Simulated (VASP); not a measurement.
# LiGa (Fd-3m) in VASP: notebook, part 2 of 2

VASP 6.6.1. The steps go on from the part before.

### 3 Single point, PBE+D4

Input file INCAR:

```
ALGO = Fast
EDIFF = 1E-6
ENCUT = 520
GGA = PE
ISIF = 2
ISMEAR = -1
IVDW = 13
LASPH = T
LCHARG = F
LREAL = F
LWAVE = F
NBANDS = 24
NELM = 100
PREC = Accurate
SIGMA = 0.1
```

Input file KPOINTS:

```
k-points
0
Gamma
  6 6 6
```

Input file POSCAR:

```
LiGa
1.0
    0.0000000000      3.0845000000      3.0845000000
    3.0845000000      0.0000000000      3.0845000000
    3.0845000000      3.0845000000      0.0000000000
Li Ga
2 2
Direct
    0.5000000000      0.5000000000      0.5000000000
    0.7500000000      0.7500000000      0.7500000000
    0.0000000000      0.0000000000      0.0000000000
    0.2500000000      0.2500000000      0.2500000000
```

Potentials or basis: VASP PAW PBE potentials, release 64 (Li_sv, Ga_d).

Launch:

```
$ cat potpaw_PBE.64/Li_sv/POTCAR potpaw_PBE.64/Ga_d/POTCAR > POTCAR
$ mpirun -np 1 vasp_std > vasp.out
```

OUTCAR:

```text
EDIFF = 1E-6
   ENCUT = 520
   GGA = PE
   ISIF = 2
   ISMEAR = -1
   IVDW = 13
   LASPH = T
   LREAL = F
   NELM = 100
   PREC = Accurate

 ion  position               nearest neighbor table
   1  0.500  0.500  0.500-   4 2.67   4 2.67   4 2.67   4 2.67
   2  0.750  0.750  0.750-   3 2.67   3 2.67   3 2.67   3 2.67
   3  0.000  0.000  0.000-   2 2.67   2 2.67   2 2.67   4 2.67   4 2.67   4 2.67   4 2.67   2 2.67

   4  0.250  0.250  0.250-   3 2.67   3 2.67   3 2.67   1 2.67   1 2.67   1 2.67   3 2.67   1 2.67

  LATTYP: Found a face centered cubic cell.
 ALAT       =     6.1690000000

  Lattice vectors:

 A1 = (   0.0000000000,   3.0845000000,   3.0845000000)
 A2 = (   3.0845000000,   0.0000000000,   3.0845000000)
 A3 = (   3.0845000000,   3.0845000000,   0.0000000000)

Analysis of symmetry for initial positions (statically):
=====================================================================
 Subroutine PRICEL returns:
 Original cell was already a primitive cell.

 Routine SETGRP: Setting up the symmetry group for a
 face centered cubic supercell.

 Subroutine GETGRP returns: Found 48 space group operations
 (whereof 24 operations were pure point group operations)
 out of a pool of 48 trial point group operations.

The static configuration has the point symmetry T_d .
 The point group associated with its full space group is O_h .

Analysis of symmetry for dynamics (positions and initial velocities):
=====================================================================
 Subroutine PRICEL returns:
 Original cell was already a primitive cell.

 Routine SETGRP: Setting up the symmetry group for a
 face centered cubic supercell.

 Subroutine GETGRP returns: Found 48 space group operations
 (whereof 24 operations were pure point group operations)
 out of a pool of 48 trial point group operations.

The dynamic configuration has the point symmetry T_d .
 The point group associated with its full space group is O_h .

 Subroutine INISYM returns: Found 48 space group operations
 (whereof 24 operations are pure point group operations),
 and found     1 'primitive' translations

----------------------------------------------------------------------------------------

                                     Primitive cell

  volume of cell :      58.6927

  direct lattice vectors                    reciprocal lattice vectors
     0.000000000  3.084500000  3.084500000    -0.162100827  0.162100827  0.162100827
     3.084500000  0.000000000  3.084500000     0.162100827 -0.162100827  0.162100827
     3.084500000  3.084500000  0.000000000     0.162100827  0.162100827 -0.162100827

  length of vectors
     4.362141733  4.362141733  4.362141733     0.280766868  0.280766868  0.280766868

  position of ions in fractional coordinates (direct lattice)
     0.500000000  0.500000000  0.500000000
     0.750000000  0.750000000  0.750000000
     0.000000000  0.000000000  0.000000000
     0.250000000  0.250000000  0.250000000

  ion indices of the primitive-cell ions
   primitive index   ion index
                 1           1
[... 22 lines left out ...]
  Shift w.r.t. Gamma in fractional coordinates (k-lattice)
     0.000000000  0.000000000  0.000000000

 Subroutine IBZKPT returns following result:
 ===========================================

 Found     16 irreducible k-points:

 Following reciprocal coordinates:
            Coordinates               Weight
  0.000000  0.000000  0.000000      1.000000
  0.166667  0.000000  0.000000      8.000000
  0.333333  0.000000  0.000000      8.000000
  0.500000  0.000000  0.000000      4.000000
  0.166667  0.166667  0.000000      6.000000
  0.333333  0.166667  0.000000     24.000000
[... 8 lines left out ...]
 -0.333333  0.333333  0.166667     24.000000
 -0.333333  0.500000  0.166667     12.000000
   k-points           NKPTS =     16   k-points in BZ     NKDIM =     16   number of bands    NBANDS=     24
   number of dos      NEDOS =    301   number of ions     NIONS =      4
   total plane-waves  NPLWV =  32768
   dimension x,y,z NGX =    32 NGY =   32 NGZ =   32
   dimension x,y,z NGXF=    64 NGYF=   64 NGZF=   64
   ions per type =               2   2
   NGX,Y,Z   is equivalent  to a cutoff of  12.20, 12.20, 12.20 a.u.
   NGXF,Y,Z  is equivalent  to a cutoff of  24.39, 24.39, 24.39 a.u.
 SYSTEM =  unknown system
   PREC   = accura    normal or accurate (medium, high low for compatibility)
   ISTART =      0    job   : 0-new  1-cont  2-samecut
   ICHARG =      2    charge: 1-file 2-atom 10-const
   ISPIN  =      1    spin polarized calculation?
   LNONCOLLINEAR =      F non collinear calculations
   LSORBIT =      F    spin-orbit coupling
   LASPH  =      T    aspherical Exc in radial PAW
   ENCUT  =  520.0 eV  38.22 Ry    6.18 a.u.   8.11  8.11  8.11*2*pi/ulx,y,z
   NELM   =    100;   NELMIN=  2; NELMDL= -5     # of ELM steps
   EDIFF  = 0.1E-05   stopping-criterion for ELM
   LREAL  =      F    real-space projection
   EDIFFG = 0.1E-04   stopping-criterion for IOM
   NSW    =      0    number of steps for IOM
   IBRION =     -1    ionic relax: 0-MD 1-quasi-New 2-CG
   NFREE  =      0    steps in history (QN), initial steepest desc. (CG)
   ISIF   =      2    stress and relaxation
   ISYM   =      2    0-nonsym 1-usesym 2-fastsym
   POTIM  = 0.5000    time-step for ionic-motion
   TEBEG  =    0.0;   TEEND  =   0.0 temperature during run
   PSTRESS=    0.0 pullay stress
   NELECT =      32.0000    total number of electrons
   NUPDOWN=      -1.0000    fix difference up-down
   EMIN   =  10.00;   EMAX   =-10.00  energy-range for DOS
   EFERMI =   0.00;   METHOD = LEGACY
   ISMEAR =    -1;   SIGMA  =   0.10  broadening in eV -4-tet -1-fermi 0-gaus
   EFERMI_NEDOS =   21; number of points for ismear=-14 and -15
   IALGO  =     68    algorithm
   IMIX   =      4    mixing-type and parameters
     AMIX     =   0.40;   BMIX     =  1.00
     AMIX_MAG =   1.60;   BMIX_MAG =  1.00
  volume/ion in A,a.u.               =      14.67        99.02
  Fermi-wavevector in a.u.,A,eV,Ry     =   1.337406  2.527332 24.336139  1.788656
  Thomas-Fermi vector in A             =   2.465957
   LORBIT       =      0    0 simple, 1 ext, 2 COOP (PROOUT), +10 PAW based schemes
   GGA     = PE    functional components
   LHFCALC =     F    Hartree Fock is set to
   AEXX    =    0.0000 exact exchange contribution
   IVDW    =    13    specifies the selected vdW correction
   LEPSILON=     F    determine dielectric tensor
   LRPA    =     F    only Hartree local field effects (RPA)
 non-spin polarized calculation
 RMM-DIIS sequential band-by-band and
  energy-cutoff  :      520.00
  volume of cell :       58.69
 maximum number of plane-waves:      1596
   NGX = 17   NGY = 17   NGZ = 17

 number of electron      31.9999980 magnetization

 Free energy of the ion-electron system (eV)
  ---------------------------------------------------
  ext. energy  EPLUGINS =         0.00000000
  ---------------------------------------------------
  free energy    TOTEN  =       -10.87527150 eV

  energy without entropy =      -10.84514307  energy(sigma->0) =      -10.86020729

 E-fermi :   5.4405     XC(G=0): -10.1692

 val. band max:        5.3136086857   @ k =  -0.1667   0.1667   0.0000
 cond. band min:       5.5149466202   @ k =   0.5000   0.0000   0.0000
 fundamental gap:      0.2013379345
 Fermi energy:         5.4404987832

 k-point     1 :       0.0000    0.0000    0.0000
  band No.  band energies     occupation
      1     -41.8355      2.00000
      2     -41.7823      2.00000
      3     -10.0702      2.00000
      4     -10.0702      2.00000
      5     -10.0702      2.00000
      6     -10.0473      2.00000
[... 421 lines left out ...]
     23      14.7354      0.00000
     24      14.7354      0.00000

------------------------ aborting loop because EDIFF is reached ----------------------------------------

  DFT-D4 for vdW energy calculation

  Edisp (eV):   -0.90373

  FORCE on cell =-STRESS in cart. coord.  units (eV):
  Direction    XX          YY          ZZ          XY          YZ          ZX
  --------------------------------------------------------------------------------------
  -------------------------------------------------------------------------------------
  Total      -0.30725    -0.30725    -0.30725     0.00000    -0.00000     0.00000
  in kB      -8.38709    -8.38709    -8.38709     0.00000    -0.00000     0.00000
  external pressure =       -8.39 kB  Pullay stress =        0.00 kB

 VOLUME and BASIS-vectors are now :
 -----------------------------------------------------------------------------
  energy-cutoff  :      520.00
  volume of cell :       58.69
      direct lattice vectors                 reciprocal lattice vectors
     0.000000000  3.084500000  3.084500000    -0.162100827  0.162100827  0.162100827
     3.084500000  0.000000000  3.084500000     0.162100827 -0.162100827  0.162100827
     3.084500000  3.084500000  0.000000000     0.162100827  0.162100827 -0.162100827

 POSITION                                       TOTAL-FORCE (eV/Angst)
 -----------------------------------------------------------------------------------
      3.08450      3.08450      3.08450         0.000000      0.000000      0.000000
      4.62675      4.62675      4.62675        -0.000000     -0.000000     -0.000000
      0.00000      0.00000      0.00000         0.000000      0.000000     -0.000000
      1.54225      1.54225      1.54225        -0.000000     -0.000000     -0.000000
 -----------------------------------------------------------------------------------
    total drift:                               -0.000000      0.000000      0.000000

  FREE ENERGIE OF THE ION-ELECTRON SYSTEM (eV)
  ---------------------------------------------------
  free  energy   TOTEN  =       -11.7790035141 eV

  energy  without entropy=      -11.7488750803  energy(sigma->0) =      -11.76393930
```

OSZICAR:

```text
N       E                     dE             d eps       ncg     rms          rms(c)
DAV:   1     0.187608391823E+03    0.18761E+03   -0.15546E+04   808   0.218E+03
DAV:   2     0.133598007504E+02   -0.17425E+03   -0.16660E+03   824   0.442E+02
DAV:   3    -0.893380460265E+01   -0.22294E+02   -0.22021E+02  1152   0.109E+02
DAV:   4    -0.109275987450E+02   -0.19938E+01   -0.19508E+01  1208   0.273E+01
[... 16 lines left out ...]
RMM:  21    -0.108752850624E+02    0.10584E-04   -0.48625E-06   995   0.112E-02    0.126E-02
RMM:  22    -0.108752781977E+02    0.68647E-05   -0.34795E-06   932   0.992E-03    0.458E-03
RMM:  23    -0.108752743911E+02    0.38067E-05   -0.20055E-06   848   0.864E-03    0.274E-04
RMM:  24    -0.108752718906E+02    0.25004E-05   -0.14545E-06   769   0.792E-03    0.328E-03
RMM:  25    -0.108752715022E+02    0.38848E-06   -0.10036E-06   739   0.681E-03
   1 F= -.11779004E+02 E0= -.11763939E+02  d E =-.301284E-01
```

stdout:

```text
POSCAR found type information on POSCAR LiGa
 POSCAR found :  2 types and       4 ions
 scaLAPACK will be used
 LDA part: xc-table for (Slater+PW92), standard interpolation
 POSCAR, INCAR and KPOINTS ok, starting setup
 FFT: planning ... GRIDC
 FFT: planning ... GRID_SOFT
 FFT: planning ... GRID
 WAVECAR not read
 entering main loop
WARNING in EDDRMM: call to ZHEGV failed, returncode =   8  4     13
```

Run time: 38 s. Hardware: 1 thread of Intel Xeon Platinum 8375C at 2.90GHz (Ice Lake), shared host; peak memory 0.18 GiB.

What came out:

| Item | Value |
| --- | --- |
| Free energy | -11.7790 eV |
| Band gap on the k mesh | none (metal or under the smearing width) |
| Dispersion energy per atom | -0.226 eV |

Caveat: the cutoff is under 1.25 times the usual one of these potentials, so pressure, stress and relaxed cells hold a basis-set (Pulay) error; pairwise dispersion overbinds metals, which lowers pressure and volume.
